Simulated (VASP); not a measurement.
Set up this calculation in VASP 6.6.1, as the native input.

```
Task                   : single point
Functional             : PBE
Potentials or basis    : VASP PAW PBE potentials, release 64 (Ca_sv, Cl, F)
Cutoff                 : 520 eV
k mesh                 : 2 × 2 × 2
Occupations            : gaussian, width 0.1 eV
Spin                   : no spin polarisation
Dipole correction      : no
Further INCAR settings : LREAL = Auto; ALGO = Fast; EDIFF = 1e-06; NBANDS = 110
```

The structure of Ca8Cl8F7 (a cell with a defect) lies in POSCAR:

```
Ca8Cl8F7
1.0
    7.8919660000      0.0000000000      0.0000000000
    0.0000000000      7.8919660000      0.0000000000
    0.0000000000      0.0000000000      6.9090170000
Ca Cl F
8 8 7
Direct
    0.1208461871      0.1250204322      0.1998395720
    0.3745354453      0.3788124531      0.8002811398
    0.1253687611      0.6252143002      0.1908518969
    0.3745837222      0.8713740024      0.8004926026
    0.6284327631      0.1251125512      0.1995946746
    0.8745434281      0.3741483428      0.8090897736
    0.6235726307      0.6249530218      0.1909060290
    0.8745614211      0.8758918880      0.8090857209
    0.1281593205      0.1251794547      0.6500309668
    0.3747490803      0.3714006117      0.3497108199
    0.1236805886      0.6249593574      0.6437924527
    0.3745548321      0.8784632372      0.3497553994
    0.6209132173      0.1250357642      0.6503379569
    0.8743039440      0.3760762527      0.3560816249
    0.6254293290      0.6252160742      0.6440088366
    0.8748252337      0.8741121034      0.3561930735
    0.6232539522     -0.1236021544      0.0002042259
    0.1258327773      0.3736134950      0.0000965405
    0.3744173505      0.6250822672     -0.0007775346
    0.1259155197      0.8765682721     -0.0000775798
    0.8746114720      0.1250810001      0.0007630608
    0.6230945496      0.3737025730     -0.0002223182
    0.8745699107      0.6250699762     -0.0000580401
```

One way to write it, as run:

INCAR

```
ALGO = Fast
EDIFF = 1E-6
ENCUT = 520
GGA = PE
ISIF = 2
ISMEAR = 0
LASPH = T
LCHARG = F
LREAL = Auto
LWAVE = F
NBANDS = 110
NELM = 60
PREC = Accurate
SIGMA = 0.1
```

KPOINTS

```
k-points
0
Gamma
  2 2 2
```

Potentials or basis: VASP PAW PBE potentials, release 64 (Ca_sv, Cl, F).

Launch:

```console
$ cat potpaw_PBE.64/Ca_sv/POTCAR potpaw_PBE.64/Cl/POTCAR potpaw_PBE.64/F/POTCAR > POTCAR
$ mpirun -np 1 vasp_std > vasp.out
```

Results of the run:

- Pressure: -0.7 GPa
- Largest force: 0.037 eV/Å
- Band gap on the k mesh: none (metal or under the smearing width)

Caveat: the k mesh is coarse (spacing up to 0.45 Å⁻¹), so the values aren't converged; an odd number of electrons without spin polarisation forces a metal; a magnetic or distorted state may lie lower.

It took 20 min on 1 thread of Intel(R) Xeon(R) Platinum 8259CL CPU @ 2.50GHz (Skylake/Cascade Lake), on a shared host, peak memory 0.58 GiB.
